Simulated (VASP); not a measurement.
# YP2Pd2 (I4/mmm) in VASP: notebook

The runs below take YP2Pd2 through single point, with PBEsol.

Program: VASP 6.6.1. These are calculated values, not measurements. Logs are shortened: lines on timing, memory, paths and dates and some standing lists are left out, and cuts for length are marked.

**1. The cell of the first run**

Symmetry: I4/mmm, No. 139, tetragonal system. The conventional cell has a = 4.099 Å, b = 4.099 Å, c = 9.890 Å, α = 90.00°, β = 90.00°, γ = 90.00°. Y (site symmetry 4/mmm) has 10 P at 3.10 to 3.85 Å and 8 Pd at 3.21 Å and 4 Y at 4.10 Å within 4.1 Å. P (site symmetry 4mm) has 1 P at 2.19 Å and 4 Pd at 2.47 Å within 2.9 Å. Pd (site symmetry -4m2) has 4 P at 2.47 Å and 4 Pd at 2.90 Å and 4 Y at 3.21 Å within 3.3 Å.

**2. Single point, PBEsol**

INCAR

```
SYSTEM = YP2Pd2
  PREC = Accurate
  ENCUT = 520
  EDIFF = 1E-6
  ISMEAR = 1
  SIGMA = 0.1
  LREAL = .False.
  LASPH = .True.
  NELM = 80
  ALGO = Normal
  ISIF = 2
  LWAVE = .False.
  LCHARG = .True.
  GGA = PS
  LELF = .True.
  LVHAR = .True.
  NBANDS = 28
```

KPOINTS

```
regular mesh
0
Gamma
  9 9 9
  0 0 0
```

POSCAR

```
YP2Pd2
1.0
   -2.0495308156      2.0495308156      4.9448997702
    2.0495308156     -2.0495308156      4.9448997702
    2.0495308156      2.0495308156     -4.9448997702
Y P Pd
1 2 2
Direct
    0.0000000000      0.0000000000      0.0000000000
    0.3894394600      0.3894394600      0.0000000000
    0.6105605400      0.6105605400      0.0000000000
    0.7500000000      0.2500000000      0.5000000000
    0.2500000000      0.7500000000      0.5000000000
```

Potentials or basis: VASP PAW PBE potentials, release 64 (Y_sv, P, Pd).

Started as:

```console
cat potpaw_PBE.64/Y_sv/POTCAR potpaw_PBE.64/P/POTCAR potpaw_PBE.64/Pd/POTCAR > POTCAR
mpirun -np 1 vasp_std > vasp.out
```

OUTCAR:

```text
SYSTEM = YP2Pd2
   PREC = Accurate
   ENCUT = 520
   EDIFF = 1E-6
   ISMEAR = 1
   LREAL = .False.
   LASPH = .True.
   NELM = 80
   ISIF = 2
   GGA = PS

 ion  position               nearest neighbor table
   1  0.000  0.000  0.000-   3 3.10   3 3.10   3 3.10   2 3.10   3 3.10   2 3.10   2 3.10   2 3.10
                             5 3.21   4 3.21   5 3.21   4 3.21   4 3.21   4 3.21   5 3.21   5 3.21
   2  0.389  0.389  0.000-   3 2.19   4 2.47   5 2.47   5 2.47   4 2.47   1 3.10   1 3.10   1 3.10
                             1 3.10
   3  0.611  0.611  0.000-   2 2.19   4 2.47   5 2.47   4 2.47   5 2.47   1 3.10   1 3.10   1 3.10
                             1 3.10
   4  0.750  0.250  0.500-   2 2.47   3 2.47   2 2.47   3 2.47   5 2.90   5 2.90   5 2.90   5 2.90
                             1 3.21   1 3.21   1 3.21   1 3.21
   5  0.250  0.750  0.500-   2 2.47   3 2.47   2 2.47   3 2.47   4 2.90   4 2.90   4 2.90   4 2.90
                             1 3.21   1 3.21   1 3.21   1 3.21

  LATTYP: Found a body centered tetragonal cell.
 ALAT       =     4.0990616312
 C/A-ratio  =     2.4126984247

  Lattice vectors:

 A1 = (  -2.0495308156,   2.0495308156,   4.9448997702)
 A2 = (   2.0495308156,  -2.0495308156,   4.9448997702)
 A3 = (   2.0495308156,   2.0495308156,  -4.9448997702)

Analysis of symmetry for initial positions (statically):
=====================================================================
 Subroutine PRICEL returns:
 Original cell was already a primitive cell.

 Routine SETGRP: Setting up the symmetry group for a
 body centered tetragonal supercell.

 Subroutine GETGRP returns: Found 16 space group operations
 (whereof 16 operations were pure point group operations)
 out of a pool of 16 trial point group operations.

The static configuration has the point symmetry D_4h.

Analysis of symmetry for dynamics (positions and initial velocities):
=====================================================================
 Subroutine PRICEL returns:
 Original cell was already a primitive cell.

 Routine SETGRP: Setting up the symmetry group for a
 body centered tetragonal supercell.

 Subroutine GETGRP returns: Found 16 space group operations
 (whereof 16 operations were pure point group operations)
 out of a pool of 16 trial point group operations.

The dynamic configuration has the point symmetry D_4h.

 Subroutine INISYM returns: Found 16 space group operations
 (whereof 16 operations are pure point group operations),
 and found     1 'primitive' translations

----------------------------------------------------------------------------------------

                                     Primitive cell

  volume of cell :      83.0857

  direct lattice vectors                    reciprocal lattice vectors
    -2.049530816  2.049530816  4.944899770     0.000000000  0.243958274  0.101114284
     2.049530816 -2.049530816  4.944899770     0.243958274  0.000000000  0.101114284
     2.049530816  2.049530816 -4.944899770     0.243958274  0.243958274  0.000000000

  length of vectors
     5.731769959  5.731769959  5.731769959     0.264082824  0.264082824  0.345009100

  position of ions in fractional coordinates (direct lattice)
     0.000000000  0.000000000  0.000000000
     0.389439460  0.389439460  0.000000000
     0.610560540  0.610560540  0.000000000
     0.750000000  0.250000000  0.500000000
     0.250000000  0.750000000  0.500000000

  ion indices of the primitive-cell ions
   primitive index   ion index
                 1           1
                 2           2
                 3           3
                 4           4
                 5           5

----------------------------------------------------------------------------------------

 KPOINTS: regular mesh

Automatic generation of k-mesh.
 Grid dimensions read from file:
 generate k-points for:    9    9    9

 Generating k-lattice:

  Cartesian coordinates                     Fractional coordinates (reciprocal lattice)
     0.000000000  0.027106475  0.011234920     0.111111111 -0.000000000  0.000000000
     0.027106475  0.000000000  0.011234920    -0.000000000  0.111111111  0.000000000
     0.027106475  0.027106475  0.000000000     0.000000000  0.000000000  0.111111111

  Length of vectors
     0.029342536  0.029342536  0.038334344

  Shift w.r.t. Gamma in fractional coordinates (k-lattice)
     0.000000000  0.000000000  0.000000000

 Subroutine IBZKPT returns following result:
 ===========================================

 Found     75 irreducible k-points:

 Following reciprocal coordinates:
            Coordinates               Weight
  0.000000  0.000000  0.000000      1.000000
  0.111111  0.000000 -0.000000      8.000000
  0.222222  0.000000  0.000000      8.000000
  0.333333 -0.000000  0.000000      8.000000
  0.444444  0.000000  0.000000      8.000000
  0.111111  0.111111 -0.000000      8.000000
[... 16 lines left out ...]
 -0.333333  0.333333  0.000000      4.000000
  0.444444  0.444444 -0.000000      8.000000
 [... further k-points ...]
   k-points           NKPTS =     75   k-points in BZ     NKDIM =     75   number of bands    NBANDS=     28
   number of dos      NEDOS =    301   number of ions     NIONS =      5
   total plane-waves  NPLWV = 110592
   dimension x,y,z NGX =    48 NGY =   48 NGZ =   48
   dimension x,y,z NGXF=    96 NGYF=   96 NGZF=   96
   ions per type =               1   2   2
   NGX,Y,Z   is equivalent  to a cutoff of  13.92, 13.92, 13.92 a.u.
   NGXF,Y,Z  is equivalent  to a cutoff of  27.84, 27.84, 27.84 a.u.
 SYSTEM =  YP2Pd2
   PREC   = accura    normal or accurate (medium, high low for compatibility)
   ISTART =      0    job   : 0-new  1-cont  2-samecut
   ICHARG =      2    charge: 1-file 2-atom 10-const
   ISPIN  =      1    spin polarized calculation?
   LNONCOLLINEAR =      F non collinear calculations
   LSORBIT =      F    spin-orbit coupling
   LASPH  =      T    aspherical Exc in radial PAW
   ENCUT  =  520.0 eV  38.22 Ry    6.18 a.u.  10.66 10.66 10.66*2*pi/ulx,y,z
   NELM   =     80;   NELMIN=  2; NELMDL= -5     # of ELM steps
   EDIFF  = 0.1E-05   stopping-criterion for ELM
   LREAL  =      F    real-space projection
   EDIFFG = 0.1E-04   stopping-criterion for IOM
   NSW    =      0    number of steps for IOM
   IBRION =     -1    ionic relax: 0-MD 1-quasi-New 2-CG
   NFREE  =      0    steps in history (QN), initial steepest desc. (CG)
   ISIF   =      2    stress and relaxation
   ISYM   =      2    0-nonsym 1-usesym 2-fastsym
   POTIM  = 0.5000    time-step for ionic-motion
   TEBEG  =    0.0;   TEEND  =   0.0 temperature during run
   PSTRESS=    0.0 pullay stress
   NELECT =      41.0000    total number of electrons
   NUPDOWN=      -1.0000    fix difference up-down
   EMIN   =  10.00;   EMAX   =-10.00  energy-range for DOS
   EFERMI =   0.00;   METHOD = LEGACY
   ISMEAR =     1;   SIGMA  =   0.10  broadening in eV -4-tet -1-fermi 0-gaus
   EFERMI_NEDOS =   21; number of points for ismear=-14 and -15
   IALGO  =     38    algorithm
   IMIX   =      4    mixing-type and parameters
     AMIX     =   0.40;   BMIX     =  1.00
     AMIX_MAG =   1.60;   BMIX_MAG =  1.00
  volume/ion in A,a.u.               =      16.62       112.14
  Fermi-wavevector in a.u.,A,eV,Ry     =   1.293681  2.444703 22.770866  1.673611
  Thomas-Fermi vector in A             =   2.425312
   LORBIT       =      0    0 simple, 1 ext, 2 COOP (PROOUT), +10 PAW based schemes
   GGA     = PS    functional components
   LHFCALC =     F    Hartree Fock is set to
   AEXX    =    0.0000 exact exchange contribution
   IVDW    =     0    specifies the selected vdW correction
   LEPSILON=     F    determine dielectric tensor
   LRPA    =     F    only Hartree local field effects (RPA)
 non-spin polarized calculation
 Methfessel and Paxton  Order N= 1 SIGMA  =   0.10
  energy-cutoff  :      520.00
  volume of cell :       83.09
 maximum number of plane-waves:      2255
 NGX is ok and might be reduce to    48
   NGX = 21   NGY = 21   NGZ = 21

 number of electron      41.0000000 magnetization

 Free energy of the ion-electron system (eV)
  ---------------------------------------------------
  ext. energy  EPLUGINS =         0.00000000
  ---------------------------------------------------
  free energy    TOTEN  =       -35.36912611 eV

  energy without entropy =      -35.37092987  energy(sigma->0) =      -35.36972736

 E-fermi :   8.8766     XC(G=0): -11.8636

 val. band max:        8.8039088423   @ k =  -0.1111   0.2222   0.1111
 cond. band min:       8.8828693193   @ k =  -0.3333  -0.3333   0.3333
 fundamental gap:      0.0789604770
 Fermi energy:         8.8765984232

 k-point     1 :       0.0000    0.0000    0.0000
  band No.  band energies     occupation
      1     -34.2064      2.00000
      2     -14.2197      2.00000
      3     -14.2179      2.00000
      4     -14.2179      2.00000
      5      -4.9642      2.00000
      6      -1.4202      2.00000
[... 20 lines left out ...]
     27      13.4277      0.00000
     28      13.4875      0.00000

 k-point     2 :       0.1111    0.0000   -0.0000
  band No.  band energies     occupation
      1     -34.2058      2.00000
      2     -14.2323      2.00000
      3     -14.2190      2.00000
      4     -14.2163      2.00000
      5      -4.8825      2.00000
      6      -1.4539      2.00000
[... 20 lines left out ...]
     27      13.2826      0.00000
     28      13.6138      0.00000

 k-point     3 :       0.2222    0.0000    0.0000
  band No.  band energies     occupation
      1     -34.2045      2.00000
      2     -14.2682      2.00000
      3     -14.2170      2.00000
      4     -14.2121      2.00000
      5      -4.6663      2.00000
      6      -1.5382      2.00000
[... 20 lines left out ...]
     27      12.7393      0.00000
     28      13.5507      0.00000

 k-point     4 :       0.3333   -0.0000    0.0000
  band No.  band energies     occupation
      1     -34.2030      2.00000
      2     -14.3083      2.00000
      3     -14.2147      2.00000
      4     -14.2073      2.00000
      5      -4.3998      2.00000
      6      -1.6396      2.00000
[... 20 lines left out ...]
     27      12.9717      0.00000
     28      13.1017      0.00000

 k-point     5 :       0.4444    0.0000    0.0000
  band No.  band energies     occupation
      1     -34.2020      2.00000
      2     -14.3341      2.00000
      3     -14.2131      2.00000
      4     -14.2042      2.00000
      5      -4.2100      2.00000
      6      -1.7137      2.00000
[... 20 lines left out ...]
     27      13.0429      0.00000
     28      13.7033      0.00000

 k-point     6 :       0.1111    0.1111   -0.0000
  band No.  band energies     occupation
      1     -34.2053      2.00000
      2     -14.2329      2.00000
      3     -14.2277      2.00000
      4     -14.2189      2.00000
      5      -4.7876      2.00000
      6      -1.5419      2.00000
[... 463 lines left out ...]
      5      -4.2121      2.00000
      6      -1.4549      2.00000
[... 20 lines left out ...]
     27      13.1341      0.00000
     28      13.3814      0.00000

 k-point    22 :      -0.4444    0.3333    0.0000
  band No.  band energies     occupation
      1     -34.1989      2.00000
      2     -14.3104      2.00000
      3     -14.2801      2.00000
      4     -14.2043      2.00000
      5      -4.2429      2.00000
      6      -1.3482      2.00000
[... 20 lines left out ...]
     27      12.8582      0.00000
     28      13.3153      0.00000

 k-point    23 :      -0.3333    0.3333    0.0000
  band No.  band energies     occupation
      1     -34.1999      2.00000
      2     -14.2933      2.00000
      3     -14.2809      2.00000
      4     -14.2058      2.00000
      5      -4.3034      2.00000
      6      -1.3243      2.00000
[... 20 lines left out ...]
     27      12.3327      0.00000
     28      13.3571      0.00000

 k-point    24 :       0.4444    0.4444   -0.0000
  band No.  band energies     occupation
      1     -34.1980      2.00000
      2     -14.3045      2.00000
      3     -14.3005      2.00000
      4     -14.2025      2.00000
      5      -4.2287      2.00000
      6      -1.3254      2.00000
[... 20 lines left out ...]
     27      12.5750      0.00000
     28      13.2918      0.00000

 [... further k-points ...]

------------------------ aborting loop because EDIFF is reached ----------------------------------------

  FORCE on cell =-STRESS in cart. coord.  units (eV):
  Direction    XX          YY          ZZ          XY          YZ          ZX
  --------------------------------------------------------------------------------------
  -------------------------------------------------------------------------------------
  Total       -2.7392294     -2.7392294     -2.3708470      0.0000000      0.0000000      0.0000000
  in kB      -52.8217275    -52.8217275    -45.7180519      0.0000000      0.0000000      0.0000000
  external PRESSURE =     -50.4538356 kB  Pullay stress =       0.0000000 kB

 VOLUME and BASIS-vectors are now :
 -----------------------------------------------------------------------------
  energy-cutoff  :      520.00
  volume of cell :       83.09
      direct lattice vectors                 reciprocal lattice vectors
    -2.049530816  2.049530816  4.944899770     0.000000000  0.243958274  0.101114284
     2.049530816 -2.049530816  4.944899770     0.243958274  0.000000000  0.101114284
     2.049530816  2.049530816 -4.944899770     0.243958274  0.243958274  0.000000000

 POSITION                                       TOTAL-FORCE (eV/Angst)
 -----------------------------------------------------------------------------------
      0.00000      0.00000      0.00000         0.000000      0.000000     -0.000000
      0.00000      0.00000      3.85148        -0.000000     -0.000000     -0.389220
      0.00000      0.00000      6.03832        -0.000000     -0.000000      0.389220
      0.00000      2.04953      2.47245         0.000000      0.000000     -0.000000
      2.04953      0.00000      2.47245         0.000000      0.000000     -0.000000
 -----------------------------------------------------------------------------------
    total drift:                                0.000000     -0.000000      0.000000

  FREE ENERGIE OF THE ION-ELECTRON SYSTEM (eV)
  ---------------------------------------------------
  free  energy   TOTEN  =       -35.3691261115 eV

  energy  without entropy=      -35.3709298704  energy(sigma->0) =      -35.36972736
```

It took 2 min on 1 thread of Intel Xeon 6975P-C (Granite Rapids), shared host; peak memory 0.45 GiB.

Results:

| Property | Result |
| --- | --- |
| Free energy | -35.3691 eV |
| Pressure | -5.0 GPa |
| Largest force | 0.389 eV/Å |
| Band gap on the k mesh | zero (an odd number of electrons rules out a gap without spin polarisation) |

Forces in eV/Å, atoms in the order of the input:
```
Y    0.000  0.000  0.000
P    0.000  0.000 -0.389
P    0.000  0.000  0.389
Pd   0.000  0.000  0.000
Pd   0.000  0.000  0.000
```

Caveat: the cell stands under tension; the PAW data sets were made with another functional, which shifts forces and pressure a little.

**3. Single point, PBEsol**

This run uses another cell than the first one, of 17.11 Å³/atom.

INCAR

```
PREC = Accurate ; ENCUT = 520
EDIFF = 1E-6 ; ISMEAR = 1
SIGMA = 0.1 ; LREAL = False
LASPH = True ; NELM = 100
ALGO = Normal ; ISIF = 2
LWAVE = False ; LCHARG = False
GGA = PS ; NBANDS = 28
```

KPOINTS

```
regular mesh
0
Gamma
  9 9 9
```

Changes to POSCAR since step 2:

```diff
@@ -2,5 +2,5 @@
 1.0
-   -2.0495308156      2.0495308156      4.9448997702
-    2.0495308156     -2.0495308156      4.9448997702
-    2.0495308156      2.0495308156     -4.9448997702
+   -2.0696255364      2.0696255364      4.9933822714
+    2.0696255364     -2.0696255364      4.9933822714
+    2.0696255364      2.0696255364     -4.9933822714
 Y P Pd
```

Potentials or basis: VASP PAW PBE potentials, release 64 (Y_sv, P, Pd).

Started as:

```console
cat potpaw_PBE.64/Y_sv/POTCAR potpaw_PBE.64/P/POTCAR potpaw_PBE.64/Pd/POTCAR > POTCAR
mpirun -np 1 vasp_std > vasp.out
```

Wall time 2 min (1 thread of Intel Xeon 6975P-C (Granite Rapids), shared host); peak memory 0.46 GiB.

Results (log left out):

```yaml
Free_energy: -35.2644 eV
Pressure: -8.6 GPa
Largest_force: 0.435 eV/Å
Band_gap_on_the_k_mesh: zero (an odd number of electrons rules out a gap without spin polarisation)
```

Forces in eV/Å, atoms in the order of the input:
```
Y    0.000  0.000  0.000
P    0.000  0.000 -0.435
P    0.000  0.000  0.435
Pd   0.000  0.000  0.000
Pd   0.000  0.000  0.000
```

Stress tensor (GPa, compression positive):
```
-8.68  0.00  0.00
 0.00 -8.68  0.00
 0.00  0.00 -8.30
```

Levels at points of the mesh, in eV from the Fermi level:
| k point | band 19 | band 20 | band 21 | band 22 | band 23 | band 24 |
| --- | --- | --- | --- | --- | --- | --- |
| (0.00, 0.00, 0.00) | -1.25 | -1.07 | -0.54 | -0.54 | 1.32 | 1.83 |

Caveat: the cell stands under tension; the PAW data sets were made with another functional, which shifts forces and pressure a little.

[end of part 1 of 2]

The gap in the log of VASP goes by the Fermi energy; the results here count the filled bands.